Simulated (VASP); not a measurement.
# RbLuSe2 (R-3m) in VASP: notebook

Runs on RbLuSe2. Level: PBEsol. Tasks: single point.

Program: VASP 6.6.1. These are calculated values, not measurements. Logs are shortened: lines on timing, memory, paths and dates and some standing lists are left out, and cuts for length are marked.

## Step 1: The cell of the first run

The structure is trigonal, space group R-3m (No. 166). The conventional cell has a = 3.980 Å, b = 3.980 Å, c = 22.939 Å, α = 90.00°, β = 90.00°, γ = 120.00°. Within 4.3 Å of Rb (site symmetry -3m) lie 6 Se at 3.25 Å and 6 Rb at 3.98 Å. Within 3.6 Å of Lu (site symmetry -3m) lie 6 Se at 2.76 Å. Within 3.6 Å of Se (site symmetry 3m) lie 3 Lu at 2.76 Å and 3 Rb at 3.25 Å.

## Step 2: Single point, PBEsol

The input, INCAR:

```
PREC = Accurate ; ENCUT = 520
EDIFF = 1E-6 ; ISMEAR = 0
SIGMA = 0.01 ; LREAL = F
LASPH = T ; NELM = 80
ALGO = Normal ; ISIF = 2
LWAVE = F ; LCHARG = T
GGA = PS ; LELF = T
LVHAR = T ; NBANDS = 31
```

The input, KPOINTS:

```
Automatic mesh
0
Gamma
  6 6 6
```

The input, POSCAR:

```
RbLuSe2
1.0
    1.9901069581      1.1489887880      7.6464280269
   -1.9901069581      1.1489887880      7.6464280269
    0.0000000000     -2.2979775760      7.6464280269
Rb Lu Se
1 1 2
Direct
    0.0000000000      0.0000000000      0.0000000000
    0.5000000000      0.5000000000      0.5000000000
    0.2334154670      0.2334154670      0.2334154670
    0.7665845330      0.7665845330      0.7665845330
```

Potentials or basis: VASP PAW PBE potentials, release 64 (Rb_sv, Lu, Se).

Run with:

```bash
cat potpaw_PBE.64/Rb_sv/POTCAR potpaw_PBE.64/Lu/POTCAR potpaw_PBE.64/Se/POTCAR > POTCAR
mpirun -np 1 vasp_std > vasp.out
```

OUTCAR:

```text
PREC = Accurate
   ENCUT = 520
   EDIFF = 1E-6
   ISMEAR = 0
   LREAL = F
   LASPH = T
   NELM = 80
   ISIF = 2
   GGA = PS

 ion  position               nearest neighbor table
   1  0.000  0.000  0.000-   4 3.25   4 3.25   3 3.25   3 3.25   4 3.25   3 3.25   2 4.46   2 4.46
                             2 4.46   2 4.46   2 4.46   2 4.46
   2  0.500  0.500  0.500-   3 2.76   3 2.76   4 2.76   4 2.76   3 2.76   4 2.76   1 4.46   1 4.46
                             1 4.46   1 4.46   1 4.46   1 4.46
   3  0.233  0.233  0.233-   2 2.76   2 2.76   2 2.76   1 3.25   1 3.25   1 3.25
   4  0.767  0.767  0.767-   2 2.76   2 2.76   2 2.76   1 3.25   1 3.25   1 3.25

  LATTYP: Found a trigonal (rhomboedric) cell.
 ALAT       =     7.9842696917
 COS(alpha) =     0.8757454114

  Lattice vectors:

 A1 = (   1.9901069581,   1.1489887880,   7.6464280269)
 A2 = (  -1.9901069581,   1.1489887880,   7.6464280269)
 A3 = (   0.0000000000,  -2.2979775760,   7.6464280269)

Analysis of symmetry for initial positions (statically):
=====================================================================
 Subroutine PRICEL returns:
 Original cell was already a primitive cell.

 Routine SETGRP: Setting up the symmetry group for a
 trigonal (rhombohedral) supercell.

 Subroutine GETGRP returns: Found 12 space group operations
 (whereof 12 operations were pure point group operations)
 out of a pool of 12 trial point group operations.

The static configuration has the point symmetry D_3d.

Analysis of symmetry for dynamics (positions and initial velocities):
=====================================================================
 Subroutine PRICEL returns:
 Original cell was already a primitive cell.

 Routine SETGRP: Setting up the symmetry group for a
 trigonal (rhombohedral) supercell.

 Subroutine GETGRP returns: Found 12 space group operations
 (whereof 12 operations were pure point group operations)
 out of a pool of 12 trial point group operations.

The dynamic configuration has the point symmetry D_3d.

 Subroutine INISYM returns: Found 12 space group operations
 (whereof 12 operations are pure point group operations),
 and found     1 'primitive' translations

----------------------------------------------------------------------------------------

                                     Primitive cell

  volume of cell :     104.9064

[... 85 lines left out ...]
   ICHARG =      2    charge: 1-file 2-atom 10-const
   ISPIN  =      1    spin polarized calculation?
   LNONCOLLINEAR =      F non collinear calculations
   LSORBIT =      F    spin-orbit coupling
   LASPH  =      T    aspherical Exc in radial PAW
   ENCUT  =  520.0 eV  38.22 Ry    6.18 a.u.  14.85 14.85 14.85*2*pi/ulx,y,z
   NELM   =     80;   NELMIN=  2; NELMDL= -5     # of ELM steps
   EDIFF  = 0.1E-05   stopping-criterion for ELM
   LREAL  =      F    real-space projection
   EDIFFG = 0.1E-04   stopping-criterion for IOM
   NSW    =      0    number of steps for IOM
   IBRION =     -1    ionic relax: 0-MD 1-quasi-New 2-CG
   NFREE  =      0    steps in history (QN), initial steepest desc. (CG)
   ISIF   =      2    stress and relaxation
   ISYM   =      2    0-nonsym 1-usesym 2-fastsym
   POTIM  = 0.5000    time-step for ionic-motion
   TEBEG  =    0.0;   TEEND  =   0.0 temperature during run
   PSTRESS=    0.0 pullay stress
   NELECT =      46.0000    total number of electrons
   NUPDOWN=      -1.0000    fix difference up-down
   EMIN   =  10.00;   EMAX   =-10.00  energy-range for DOS
   EFERMI =   0.00;   METHOD = LEGACY
   ISMEAR =     0;   SIGMA  =   0.01  broadening in eV -4-tet -1-fermi 0-gaus
   EFERMI_NEDOS =   21; number of points for ismear=-14 and -15
   IALGO  =     38    algorithm
   IMIX   =      4    mixing-type and parameters
     AMIX     =   0.40;   BMIX     =  1.00
     AMIX_MAG =   1.60;   BMIX_MAG =  1.00
  volume/ion in A,a.u.               =      26.23       176.99
  Fermi-wavevector in a.u.,A,eV,Ry     =   1.243732  2.350312 21.046429  1.546869
  Thomas-Fermi vector in A             =   2.378030
   LORBIT       =      0    0 simple, 1 ext, 2 COOP (PROOUT), +10 PAW based schemes
   GGA     = PS    functional components
   LHFCALC =     F    Hartree Fock is set to
   AEXX    =    0.0000 exact exchange contribution
   IVDW    =     0    specifies the selected vdW correction
   LEPSILON=     F    determine dielectric tensor
   LRPA    =     F    only Hartree local field effects (RPA)
 non-spin polarized calculation
 Gauss-broadening in eV      SIGMA  =   0.01
  energy-cutoff  :      520.00
  volume of cell :      104.91
 maximum number of plane-waves:      2851
   NGX = 29   NGY = 29   NGZ = 29

 number of electron      46.0000007 magnetization

 Free energy of the ion-electron system (eV)
  ---------------------------------------------------
  ext. energy  EPLUGINS =         0.00000000
  ---------------------------------------------------
  free energy    TOTEN  =       -20.29056110 eV

  energy without entropy =      -20.29056110  energy(sigma->0) =      -20.29056110

 E-fermi :   2.4058     XC(G=0):  -9.7261

 val. band max:        2.2305621590   @ k =   0.0000   0.0000   0.0000
 cond. band min:       3.7047851846   @ k =   0.5000   0.5000  -0.0000
 fundamental gap:      1.4742230256
 Fermi energy:         2.4058055602

 k-point     1 :       0.0000    0.0000    0.0000
  band No.  band energies     occupation
      1     -53.1740      2.00000
      2     -24.0238      2.00000
      3     -23.9161      2.00000
      4     -23.8308      2.00000
      5     -23.8308      2.00000
      6     -10.3290      2.00000
[... 805 lines left out ...]
     30       8.5930      0.00000
     31       8.7470      0.00000

 [... further k-points ...]
[... 5 lines left out ...]
  --------------------------------------------------------------------------------------
  -------------------------------------------------------------------------------------
  Total        2.7961709      2.7961709      2.8046997      0.0000000      0.0000000      0.0000000
  in kB       42.7043617     42.7043617     42.8346170      0.0000000      0.0000000      0.0000000
  external PRESSURE =      42.7477801 kB  Pullay stress =       0.0000000 kB

 VOLUME and BASIS-vectors are now :
 -----------------------------------------------------------------------------
  energy-cutoff  :      520.00
  volume of cell :      104.91
      direct lattice vectors                 reciprocal lattice vectors
     1.990106958  1.148988788  7.646428027     0.251242778  0.145055085  0.043593340
    -1.990106958  1.148988788  7.646428027    -0.251242778  0.145055085  0.043593340
     0.000000000 -2.297977576  7.646428027     0.000000000 -0.290110171  0.043593340

 POSITION                                       TOTAL-FORCE (eV/Angst)
 -----------------------------------------------------------------------------------
      0.00000      0.00000      0.00000         0.000000     -0.000000      0.000000
      0.00000      0.00000     11.46964         0.000000      0.000000      0.000000
      0.00000      0.00000      5.35438         0.000000     -0.000000      0.024803
      0.00000      0.00000     17.58490         0.000000      0.000000     -0.024803
 -----------------------------------------------------------------------------------
    total drift:                                0.000000      0.000000      0.000000

  FREE ENERGIE OF THE ION-ELECTRON SYSTEM (eV)
  ---------------------------------------------------
  free  energy   TOTEN  =       -20.2905610965 eV

  energy  without entropy=      -20.2905610965  energy(sigma->0) =      -20.29056110
```

It took 3.4 min on 1 thread of Intel Xeon Platinum 8488C (Sapphire Rapids), shared host; peak memory 0.58 GiB.

Results:

```yaml
Free_energy: -20.2906 eV
Pressure: 4.3 GPa
Largest_force: 0.025 eV/Å
Band_gap_on_the_k_mesh: 1.47 eV, indirect (least direct gap 2.44 eV)
```

Forces in eV/Å, atoms in the order of the input:
```
Rb   0.000  0.000  0.000
Lu   0.000  0.000  0.000
Se   0.000  0.000  0.025
Se   0.000  0.000 -0.025
```

Caveat: the PAW data sets were made with another functional, which shifts forces and pressure a little; spin-orbit coupling is left out, which moves the levels of the heavy elements. A k mesh can miss the band edges.

## Step 3: Single point, PBEsol

The input, INCAR:

```
SYSTEM = RbLuSe2
  ALGO = Normal
  EDIFF = 1E-6
  ENCUT = 520
  GGA = PS
  ISIF = 2
  ISMEAR = 0
  LASPH = .True.
  LCHARG = .True.
  LELF = .True.
  LREAL = .False.
  LVHAR = .True.
  LWAVE = .False.
  NBANDS = 31
  NELM = 100
  PREC = Accurate
  SIGMA = 0.01
```

The input, KPOINTS:

```
k-points
0
Gamma
  6 6 6
  0 0 0
```

POSCAR is that of step 2.

Potentials or basis: VASP PAW PBE potentials, release 64 (Rb_sv, Lu, Se).

Run with:

```bash
cat potpaw_PBE.64/Rb_sv/POTCAR potpaw_PBE.64/Lu/POTCAR potpaw_PBE.64/Se/POTCAR > POTCAR
mpirun -np 1 vasp_std > vasp.out
```

OUTCAR:

```text
SYSTEM = RbLuSe2
   EDIFF = 1E-6
   ENCUT = 520
   GGA = PS
   ISIF = 2
   ISMEAR = 0
   LASPH = .True.
   LREAL = .False.
   NELM = 100
   PREC = Accurate

 ion  position               nearest neighbor table
   1  0.000  0.000  0.000-   4 3.25   4 3.25   3 3.25   3 3.25   4 3.25   3 3.25   2 4.46   2 4.46
                             2 4.46   2 4.46   2 4.46   2 4.46
   2  0.500  0.500  0.500-   3 2.76   3 2.76   4 2.76   4 2.76   3 2.76   4 2.76   1 4.46   1 4.46
                             1 4.46   1 4.46   1 4.46   1 4.46
   3  0.233  0.233  0.233-   2 2.76   2 2.76   2 2.76   1 3.25   1 3.25   1 3.25
   4  0.767  0.767  0.767-   2 2.76   2 2.76   2 2.76   1 3.25   1 3.25   1 3.25
[... 1019 lines left out ...]
  -------------------------------------------------------------------------------------
  Total        2.7961709      2.7961709      2.8046997      0.0000000      0.0000000      0.0000000
  in kB       42.7043617     42.7043617     42.8346170      0.0000000      0.0000000      0.0000000
  external PRESSURE =      42.7477801 kB  Pullay stress =       0.0000000 kB

 VOLUME and BASIS-vectors are now :
 -----------------------------------------------------------------------------
  energy-cutoff  :      520.00
  volume of cell :      104.91
      direct lattice vectors                 reciprocal lattice vectors
     1.990106958  1.148988788  7.646428027     0.251242778  0.145055085  0.043593340
    -1.990106958  1.148988788  7.646428027    -0.251242778  0.145055085  0.043593340
     0.000000000 -2.297977576  7.646428027     0.000000000 -0.290110171  0.043593340

 POSITION                                       TOTAL-FORCE (eV/Angst)
 -----------------------------------------------------------------------------------
      0.00000      0.00000      0.00000         0.000000     -0.000000      0.000000
      0.00000      0.00000     11.46964         0.000000      0.000000      0.000000
      0.00000      0.00000      5.35438         0.000000     -0.000000      0.024803
      0.00000      0.00000     17.58490         0.000000      0.000000     -0.024803
 -----------------------------------------------------------------------------------
    total drift:                                0.000000      0.000000      0.000000

  FREE ENERGIE OF THE ION-ELECTRON SYSTEM (eV)
  ---------------------------------------------------
  free  energy   TOTEN  =       -20.2905610965 eV

  energy  without entropy=      -20.2905610965  energy(sigma->0) =      -20.29056110
```

OSZICAR:

```text
N       E                     dE             d eps       ncg     rms          rms(c)
DAV:   1     0.326019155815E+03    0.32602E+03   -0.19148E+04  2833   0.388E+03
DAV:   2     0.200820793598E+02   -0.30594E+03   -0.28834E+03  2472   0.616E+02
DAV:   3    -0.181677849025E+02   -0.38250E+02   -0.37581E+02  2607   0.119E+02
DAV:   4    -0.209625618369E+02   -0.27948E+01   -0.27737E+01  3369   0.293E+01
DAV:   5    -0.210560392865E+02   -0.93477E-01   -0.93401E-01  2727   0.401E+00    0.806E+00
DAV:   6    -0.203567121697E+02    0.69933E+00   -0.12203E+00  3324   0.395E+01    0.483E+00
DAV:   7    -0.202915078835E+02    0.65204E-01   -0.11463E+00  2754   0.506E+00    0.198E+00
DAV:   8    -0.202895016915E+02    0.20062E-02   -0.93880E-02  2842   0.366E+00    0.639E-01
DAV:   9    -0.202900287065E+02   -0.52702E-03   -0.10240E-02  2818   0.116E+00    0.153E-01
DAV:  10    -0.202903942618E+02   -0.36556E-03   -0.14890E-03  2732   0.184E-01    0.101E-01
DAV:  11    -0.202905316579E+02   -0.13740E-03   -0.17167E-04  2356   0.759E-02    0.288E-02
DAV:  12    -0.202905588391E+02   -0.27181E-04   -0.36107E-05  2478   0.376E-02    0.764E-03
DAV:  13    -0.202905611169E+02   -0.22778E-05   -0.80486E-06  2466   0.257E-02    0.289E-03
DAV:  14    -0.202905610965E+02    0.20413E-07   -0.69767E-07  1641   0.140E-02
   1 F= -.20290561E+02 E0= -.20290561E+02  d E =-.221351-137
```

Wall time 3.4 min (1 thread of Intel Xeon Platinum 8488C (Sapphire Rapids), shared host); peak memory 0.58 GiB.

Results:

| Item | Value |
| --- | --- |
| Free energy | -20.2906 eV |
| Pressure | 4.3 GPa |
| Largest force | 0.025 eV/Å |
| Band gap on the k mesh | 1.47 eV, indirect (least direct gap 2.44 eV) |

Forces in eV/Å, atoms in the order of the input:
```
Rb   0.000  0.000  0.000
Lu   0.000  0.000  0.000
Se   0.000  0.000  0.025
Se   0.000  0.000 -0.025
```

Caveat: the PAW data sets were made with another functional, which shifts forces and pressure a little; spin-orbit coupling is left out, which moves the levels of the heavy elements. A k mesh can miss the band edges.

## Step 4: Single point, PBEsol

This run uses another cell than the first one, of 27.22 Å³/atom, 1.038 times its volume.

The input, INCAR:

```
PREC = Accurate
ENCUT = 520
EDIFF = 1E-7
ISMEAR = 0
SIGMA = 0.01
LREAL = F
LASPH = T
NELM = 60
ALGO = Normal
ISIF = 2
LWAVE = F
LCHARG = T
GGA = PS
LELF = T
LVHAR = T
NBANDS = 31
```

The input, KPOINTS:

```
Automatic mesh
0
Gamma
  6 6 6
```

The input, POSCAR:

```
RbLuSe2
1.0
    2.0161926628      1.1640493766      7.7323439317
   -2.0161926628      1.1640493766      7.7323439317
    0.0000000000     -2.3280987532      7.7323439317
Rb Lu Se
1 1 2
Direct
    0.0000000000      0.0000000000      0.0000000000
    0.5000000000      0.5000000000      0.5000000000
    0.2325352477      0.2325352477      0.2325352477
    0.7674647523      0.7674647523      0.7674647523
```

Run with:

```bash
cat potpaw_PBE.64/Rb_sv/POTCAR potpaw_PBE.64/Lu/POTCAR potpaw_PBE.64/Se/POTCAR > POTCAR
mpirun -np 1 vasp_std > vasp.out
```

Run time: 3.9 min. Hardware: 1 thread of Intel Xeon Platinum 8488C (Sapphire Rapids), shared host; peak memory 0.52 GiB.

It converged, with:

| Quantity | Value |
| --- | --- |
| Free energy | -20.3698 eV |
| Pressure | 2.2 GPa |
| Largest force | 0.024 eV/Å |
| Band gap on the k mesh | 1.61 eV, indirect (least direct gap 2.56 eV) |

Forces in eV/Å, atoms in the order of the input:
```
Rb   0.000  0.000  0.000
Lu   0.000  0.000  0.000
Se   0.000  0.000  0.024
Se   0.000  0.000 -0.024
```

Levels at points of the mesh, in eV from the valence-band top:
```
           k point  band 21  band 22  band 23  band 24  band 25  band 26
(0.00, 0.00, 0.00)    -0.41     0.00     0.00     2.60     3.05     3.13
(0.50, 0.00, 0.00)    -1.62    -1.60    -1.11     2.09     3.72     4.65
(0.50, 0.50, 0.00)    -1.74    -1.07    -0.95     1.61     4.04     4.93
(0.50, 0.50, 0.50)    -1.45    -0.14    -0.14     3.08     3.19     3.19
```

Caveat: the PAW data sets were made with another functional, which shifts forces and pressure a little; spin-orbit coupling is left out, which moves the levels of the heavy elements.
